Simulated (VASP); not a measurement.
# Na2Ni3P2H2O10 (C2/m) in VASP: electric field gradients with PBEsol+U

Aim: the electric field gradients of Na2Ni3P2H2O10 with PBEsol+U.

Everything below comes from runs of VASP 6.6.1. Logs are shortened: lines on timing, memory, paths and dates and some standing lists are left out, and cuts for length are marked.

## Step 1: Starting point

It takes space group C2/m (No. 12, monoclinic). The conventional cell has a = 14.478 Å, b = 5.743 Å, c = 4.985 Å, α = 90.00°, β = 103.93°, γ = 90.00°. Ni (site symmetry 2) is surrounded by 6 O at 2.00 to 2.13 Å. Around Ni (site symmetry 2/m) lie 6 O at 1.96 to 2.14 Å. Around P (site symmetry m) lie 4 O at 1.54 to 1.57 Å. Na (site symmetry m) has 5 O at 2.53 to 2.60 Å and 1 H at 2.66 Å as nearest neighbours. O (site symmetry m) is surrounded by 1 P at 1.54 Å and 1 H at 1.77 Å. O (site symmetry m) has 1 H at 0.99 Å as nearest neighbours. Around O (site symmetry 1) lie 1 P at 1.57 Å. O (site symmetry m) has 1 P at 1.57 Å as nearest neighbours.

The cell comes from a database or a generator and needn't be the stable form of this composition.

## Step 2: Electric field gradients, PBEsol+U, collinear spin, typed start

Input file INCAR:

```
SYSTEM = Na2Ni3P2H2O10
  PREC = Accurate
  ENCUT = 520
  EDIFF = 1E-8
  ISMEAR = -1
  SIGMA = 0.02
  LREAL = Auto
  LASPH = .True.
  NELM = 150
  ALGO = Normal
  ISIF = 2
  LWAVE = .False.
  LCHARG = .False.
  ISPIN = 2
  MAGMOM = -1.7 1.7 1.7 0 0 0 0 0 0 0 0 0 0 0 0 0 0 0 0
  LORBIT = 11
  LMAXMIX = 4
  LDAU = .True.
  LDAUTYPE = 2
  LDAUL = 2 -1 -1 -1 -1
  LDAUU = 5 0 0 0 0
  LDAUJ = 0 0 0 0 0
  LDAUPRINT = 1
  GGA = PS
  LEFG = .True.
  NBANDS = 77
  KPAR = 4
```

Input file KPOINTS:

```
regular mesh
0
Gamma
  4 4 4
  0 0 0
```

Input file POSCAR:

```
Na2Ni3P2H2O10
1.0
    7.2392130000     -2.8714160000      0.0000000000
    7.2392130000      2.8714160000      0.0000000000
   -1.2002010000      0.0000000000      4.8384440000
Ni P Na O H
3 2 2 10 2
Direct
    0.2669266357      0.7330733643      0.5000000000
    0.7330733643      0.2669266357      0.5000000000
    0.0000000000      0.0000000000      0.0000000000
    0.6236425551      0.6236425551      0.0950022924
    0.3763574449      0.3763574449      0.9049977076
    0.7668488021      0.7668488021      0.7151196832
    0.2331511979      0.2331511979      0.2848803168
    0.7331461414      0.7331461414      0.1893079788
    0.2668538586      0.2668538586      0.8106920212
    0.9288532778      0.9288532778      0.2893823579
    0.0711467222      0.0711467222      0.7106176421
    0.6381734670      0.1885367510      0.7838903371
    0.1885367510      0.6381734670      0.7838903371
    0.3618265330      0.8114632490      0.2161096629
    0.8114632490      0.3618265330      0.2161096629
    0.4068197293      0.4068197293      0.2292634525
    0.5931802707      0.5931802707      0.7707365475
    0.8585549932      0.8585549932      0.2470045280
    0.1414450068      0.1414450068      0.7529954720
```

Potentials or basis: VASP PAW PBE potentials, release 64 (Ni, P, Na_pv, O, H).

The run is started by

```sh
cat potpaw_PBE.64/Ni/POTCAR potpaw_PBE.64/P/POTCAR potpaw_PBE.64/Na_pv/POTCAR potpaw_PBE.64/O/POTCAR potpaw_PBE.64/H/POTCAR > POTCAR
mpirun -np 4 vasp_std > vasp.out
```

OUTCAR:

```text
SYSTEM = Na2Ni3P2H2O10
   PREC = Accurate
   ENCUT = 520
   EDIFF = 1E-8
   ISMEAR = -1
   LREAL = Auto
   LASPH = .True.
   NELM = 150
   ISIF = 2
   ISPIN = 2
   LORBIT = 11
   GGA = PS

 ion  position               nearest neighbor table
   1  0.267  0.733  0.500-  10 2.00  11 2.00  13 2.11  14 2.11  16 2.13  17 2.13   2 2.68   3 2.93
                             3 2.93   2 3.07
   2  0.733  0.267  0.500-  10 2.00  11 2.00  12 2.11  15 2.11  16 2.13  17 2.13   1 2.68   3 2.93
                             3 2.93   1 3.07
   3  0.000  0.000  0.000-  10 1.96  11 1.96  12 2.14  13 2.14  14 2.14  15 2.14   1 2.93   2 2.93
                             1 2.93   2 2.93
   4  0.624  0.624  0.095-   8 1.54  17 1.57  15 1.57  14 1.57
   5  0.376  0.376  0.905-   9 1.54  16 1.57  13 1.57  12 1.57
   6  0.767  0.767  0.715-
   7  0.233  0.233  0.285-
   8  0.733  0.733  0.189-   4 1.54
   9  0.267  0.267  0.811-   5 1.54
  10  0.929  0.929  0.289-  18 0.99   3 1.96   1 2.00   2 2.00
  11  0.071  0.071  0.711-  19 0.99   3 1.96   1 2.00   2 2.00
  12  0.638  0.189  0.784-   5 1.57   2 2.11   3 2.14
  13  0.189  0.638  0.784-   5 1.57   1 2.11   3 2.14
  14  0.362  0.811  0.216-   4 1.57   1 2.11   3 2.14
  15  0.811  0.362  0.216-   4 1.57   2 2.11   3 2.14
  16  0.407  0.407  0.229-   5 1.57   2 2.13   1 2.13
  17  0.593  0.593  0.771-   4 1.57   2 2.13   1 2.13
  18  0.859  0.859  0.247-  10 0.99
  19  0.141  0.141  0.753-  11 0.99

  LATTYP: Found a base centered monoclinic cell.
 ALAT       =    14.4784260000
 B/A-ratio  =     0.3966475361
 C/A-ratio  =     0.3443109090
 COS(beta)  =    -0.2407586229

  Lattice vectors:

 A1 = (   7.2392130000,  -2.8714160000,   0.0000000000)
 A2 = (   7.2392130000,   2.8714160000,   0.0000000000)
 A3 = (  -1.2002010000,   0.0000000000,   4.8384440000)

Analysis of symmetry for initial positions (statically):
=====================================================================
 Subroutine PRICEL returns:
 Original cell was already a primitive cell.

 Routine SETGRP: Setting up the symmetry group for a
 base centered monoclinic supercell.

 Subroutine GETGRP returns: Found  4 space group operations
 (whereof  4 operations were pure point group operations)
 out of a pool of  4 trial point group operations.

The static configuration has the point symmetry C_2h.

Analysis of symmetry for dynamics (positions and initial velocities):
=====================================================================
 Subroutine PRICEL returns:
 Original cell was already a primitive cell.

 Routine SETGRP: Setting up the symmetry group for a
 base centered monoclinic supercell.

 Subroutine GETGRP returns: Found  4 space group operations
 (whereof  4 operations were pure point group operations)
 out of a pool of  4 trial point group operations.

The dynamic configuration has the point symmetry C_2h.

Analysis of structural, dynamic, and magnetic symmetry:
=====================================================================
 Subroutine PRICEL returns:
 Original cell was already a primitive cell.

 Routine SETGRP: Setting up the symmetry group for a
 base centered monoclinic supercell.

 Subroutine GETGRP returns: Found  2 space group operations
 (whereof  2 operations were pure point group operations)
 out of a pool of  4 trial point group operations.

The overall configuration has the point symmetry C_2 .

 Subroutine INISYM returns: Found  2 space group operations
 (whereof  2 operations are pure point group operations),
 and found     1 'primitive' translations

----------------------------------------------------------------------------------------

                                     Primitive cell

  volume of cell :     201.1515

  direct lattice vectors                    reciprocal lattice vectors
     7.239213000 -2.871416000  0.000000000     0.069068281 -0.174130116  0.017132744
     7.239213000  2.871416000  0.000000000     0.069068281  0.174130116  0.017132744
[... 264 lines left out ...]
  ext. energy  EPLUGINS =         0.00000000
  ---------------------------------------------------
  free energy    TOTEN  =      -117.92607877 eV

  energy without entropy =     -117.92607877  energy(sigma->0) =     -117.92607877

 E-fermi :   2.8130     XC(G=0): -10.3863

 val. band max:        2.3738000923   @ k =   0.5000   0.0000   0.2500
 cond. band min:       5.8292461360   @ k =  -0.2500   0.2500   0.0000
 fundamental gap:      3.4554460436
 Fermi energy:         2.8129963264

 spin component 1

 k-point     1 :       0.0000    0.0000    0.0000
  band No.  band energies     occupation
      1     -19.1600      1.00000
      2     -19.1534      1.00000
      3     -19.1457      1.00000
      4     -19.1364      1.00000
      5     -19.1160      1.00000
      6     -19.1140      1.00000
[... 1741 lines left out ...]
     69      11.0973      0.00000
     70      11.3559      0.00000
 Fermi energy:         2.8129963264

 spin component 2

 k-point     1 :       0.0000    0.0000    0.0000
  band No.  band energies     occupation
      1     -19.1600      1.00000
      2     -19.1532      1.00000
      3     -19.1457      1.00000
      4     -19.1364      1.00000
      5     -19.1160      1.00000
      6     -19.1140      1.00000
[... 1741 lines left out ...]
     69      11.1352      0.00000
     70      11.3707      0.00000
 [bands above 70 left out]

------------------------ aborting loop because EDIFF is reached ----------------------------------------

  FORCE on cell =-STRESS in cart. coord.  units (eV):
  Direction    XX          YY          ZZ          XY          YZ          ZX
  --------------------------------------------------------------------------------------
  -------------------------------------------------------------------------------------
  Total       -7.1816348     -6.3880537     -6.5779761      0.0000000      0.0000000     -0.0360553
  in kB      -57.2019343    -50.8810368    -52.3937744      0.0000000      0.0000000     -0.2871813
  external PRESSURE =     -53.4922485 kB  Pullay stress =       0.0000000 kB

 VOLUME and BASIS-vectors are now :
 -----------------------------------------------------------------------------
  energy-cutoff  :      520.00
  volume of cell :      201.15
      direct lattice vectors                 reciprocal lattice vectors
     7.239213000 -2.871416000  0.000000000     0.069068281 -0.174130116  0.017132744
     7.239213000  2.871416000  0.000000000     0.069068281  0.174130116  0.017132744
    -1.200201000  0.000000000  4.838444000     0.000000000  0.000000000  0.206678015

 POSITION                                       TOTAL-FORCE (eV/Angst)
 -----------------------------------------------------------------------------------
      6.63911      1.33850      2.41922        -0.000000      0.058035     -0.000000
      6.63911     -1.33850      2.41922         0.000000     -0.069048     -0.000000
      0.00000      0.00000      0.00000        -0.000000      0.006015     -0.000000
      8.91534      0.00000      0.45966        -0.002221      0.000860      0.011342
      4.36288      0.00000      4.37878         0.002221      0.000860     -0.011342
     10.24448      0.00000      3.46007         0.007024     -0.000037     -0.002147
[... 11 lines left out ...]
     12.13407      0.00000      1.19512        -0.119595      0.002387     -0.031876
      1.14416      0.00000      3.64333         0.119595      0.002387      0.031876
 -----------------------------------------------------------------------------------
    total drift:                                0.000000     -0.000019      0.000000

  FREE ENERGIE OF THE ION-ELECTRON SYSTEM (eV)
  ---------------------------------------------------
  free  energy   TOTEN  =      -117.9260787691 eV

  energy  without entropy=     -117.9260787691  energy(sigma->0) =     -117.92607877

 Electric field gradients (V/A^2)
---------------------------------------------------------------------
 ion       V_xx      V_yy      V_zz      V_xy      V_xz      V_yz
---------------------------------------------------------------------
   1      23.743   -31.523     7.780     0.000   -10.663    -0.000
   2      23.521   -31.473     7.952     0.000   -10.819     0.000
   3     -16.098    55.578   -39.480    -0.000    69.693     0.000
   4     -12.813     7.446     5.368    -0.009    -8.506     0.037
   5     -12.813     7.446     5.368     0.009    -8.506    -0.037
   6      -3.302     5.700    -2.398    -0.000     3.616     0.000
[... 11 lines left out ...]
  18      31.608   -17.284   -14.324    -0.001    10.653    -0.001
  19      31.608   -17.284   -14.324     0.001    10.653     0.001
---------------------------------------------------------------------

 Electric field gradients after diagonalization (V/A^2)
 (convention: |V_zz| > |V_xx| > |V_yy|)
----------------------------------------------------------------------
 ion       V_xx      V_yy      V_zz     asymmetry (V_yy - V_xx)/ V_zz
----------------------------------------------------------------------
   1      29.081     2.442   -31.523       0.845
   2      29.065     2.408   -31.473       0.847
   3      55.578    42.878   -98.456       0.129
   4       8.728     7.445   -16.173       0.079
   5       8.728     7.445   -16.173       0.079
   6       5.700     0.794    -6.494       0.755
[... 11 lines left out ...]
  18     -17.284   -16.675    33.959       0.018
  19     -17.284   -16.675    33.959       0.018
----------------------------------------------------------------------

           NMR quadrupolar parameters

 Cq : quadrupolar parameter    Cq=e*Q*V_zz/h
 eta: asymmetry parameters     (V_yy - V_xx)/ V_zz
 Q  : nuclear electric quadrupole moment in mb (millibarn)
----------------------------------------------------------------------
 ion       Cq(MHz)       eta       Q (mb)
----------------------------------------------------------------------
   1      -0.076       0.845       1.000
   2      -0.076       0.847       1.000
   3      -0.238       0.129       1.000
   4      -0.039       0.079       1.000
   5      -0.039       0.079       1.000
   6      -0.016       0.755       1.000
[... 11 lines left out ...]
  18       0.082       0.018       1.000
  19       0.082       0.018       1.000
----------------------------------------------------------------------

 total charge

# of ion       s       p       d       tot
------------------------------------------
    1        0.331   0.420   8.209   8.961
    2        0.331   0.420   8.211   8.962
    3        0.335   0.423   8.208   8.966
    4        0.911   1.480   0.000   2.391
    5        0.911   1.480   0.000   2.391
    6        0.033   5.975   0.000   6.007
[... 11 lines left out ...]
   18        0.581   0.124   0.000   0.705
   19        0.581   0.124   0.000   0.705
--------------------------------------------------
tot         19.561  52.020  24.627  96.208

 magnetization (x)

# of ion       s       p       d       tot
------------------------------------------
    1       -0.006  -0.006  -1.748  -1.760
    2        0.005   0.006   1.746   1.756
    3        0.010   0.004   1.754   1.769
    4        0.001   0.002   0.000   0.003
    5        0.001   0.002   0.000   0.003
    6       -0.000  -0.000   0.000  -0.000
[... 11 lines left out ...]
   18        0.000   0.001   0.000   0.001
   19        0.000   0.001   0.000   0.001
--------------------------------------------------
tot          0.036   0.185   1.752   1.973
```

Run time: 11 min. Hardware: 4 MPI ranks of Intel Xeon 6975P-C (Granite Rapids), shared host; peak memory 0.82 GiB.

What came out:

```
Free energy                                           : -117.9261 eV
Pressure                                              : -5.3 GPa
Largest force                                         : 0.468 eV/Å
Band gap on the k mesh                                : 3.46 eV, indirect (least direct gap 3.46 eV)
Net moment                                            : 2.00 μB per cell
Site moments                                          : Ni -1.76, +1.76, +1.77; P +0.00; Na -0.00; O +0.01, +0.04, +0.06, -0.00; H +0.00 μB
Valence electrons inside the program's atomic spheres : Ni 8.96, 8.97; P 2.39; Na 6.01; O 5.11, 5.13, 5.10; H 0.70
```

Forces in eV/Å, atoms in the order of the input:
```
Ni   0.000  0.058  0.000
Ni   0.000 -0.069  0.000
Ni   0.000  0.006  0.000
P   -0.002  0.001  0.011
P    0.002  0.001 -0.011
Na   0.007  0.000 -0.002
Na  -0.007  0.000  0.002
O    0.044 -0.001  0.014
O   -0.044 -0.001 -0.014
O    0.459  0.001  0.092
O   -0.459  0.001 -0.092
O    0.202 -0.114 -0.034
O    0.202  0.112 -0.034
O   -0.202  0.112  0.034
O   -0.202 -0.114  0.034
O    0.192  0.001  0.245
O   -0.192  0.001 -0.245
H   -0.120  0.002 -0.032
H    0.120  0.002  0.032
```

Stress tensor (GPa, compression positive):
```
-5.72  0.00 -0.03
 0.00 -5.09  0.00
-0.03  0.00 -5.24
```

Electric field gradients, principal values (V/Å²):
| atom | Vxx | Vyy | Vzz |
| --- | --- | --- | --- |
| 1 Ni | 2.442 | 29.081 | -31.523 |
| 2 Ni | 2.408 | 29.065 | -31.473 |
| 3 Ni | 42.878 | 55.578 | -98.456 |
| 4 P | 7.445 | 8.728 | -16.173 |
| 5 P | 7.445 | 8.728 | -16.173 |
| 6 Na | 0.794 | 5.700 | -6.494 |
| 7 Na | 0.794 | 5.700 | -6.494 |
| 8 O | -36.740 | -46.920 | 83.661 |
| 9 O | -36.740 | -46.920 | 83.661 |
| 10 O | -40.951 | -52.187 | 93.139 |
| 11 O | -40.951 | -52.187 | 93.139 |
| 12 O | -27.415 | -66.539 | 93.954 |
| 13 O | -27.447 | -66.537 | 93.984 |
| 14 O | -27.447 | -66.537 | 93.984 |
| 15 O | -27.415 | -66.539 | 93.954 |
| 16 O | -48.746 | -53.934 | 102.680 |
| 17 O | -48.746 | -53.934 | 102.680 |
| 18 H | -16.675 | -17.284 | 33.959 |
| 19 H | -16.675 | -17.284 | 33.959 |

Eigenvalues of the final occupation matrices:
| site | spin | trace | eigenvalues |
| --- | --- | --- | --- |
| site 1 d | 1 | 3.24 | 0.14 0.18 0.97 0.97 0.98 |
| site 1 d | 2 | 4.99 | 0.98 0.98 0.98 1.03 1.03 |
| site 2 d | 1 | 4.99 | 0.98 0.98 0.98 1.03 1.03 |
| site 2 d | 2 | 3.24 | 0.14 0.18 0.97 0.97 0.98 |
| site 3 d | 1 | 5.00 | 0.97 0.98 0.98 1.02 1.05 |
| site 3 d | 2 | 3.24 | 0.12 0.20 0.97 0.98 0.98 |

Caveat: the PAW data sets were made with another functional, which shifts forces and pressure a little. A k mesh can miss the band edges.
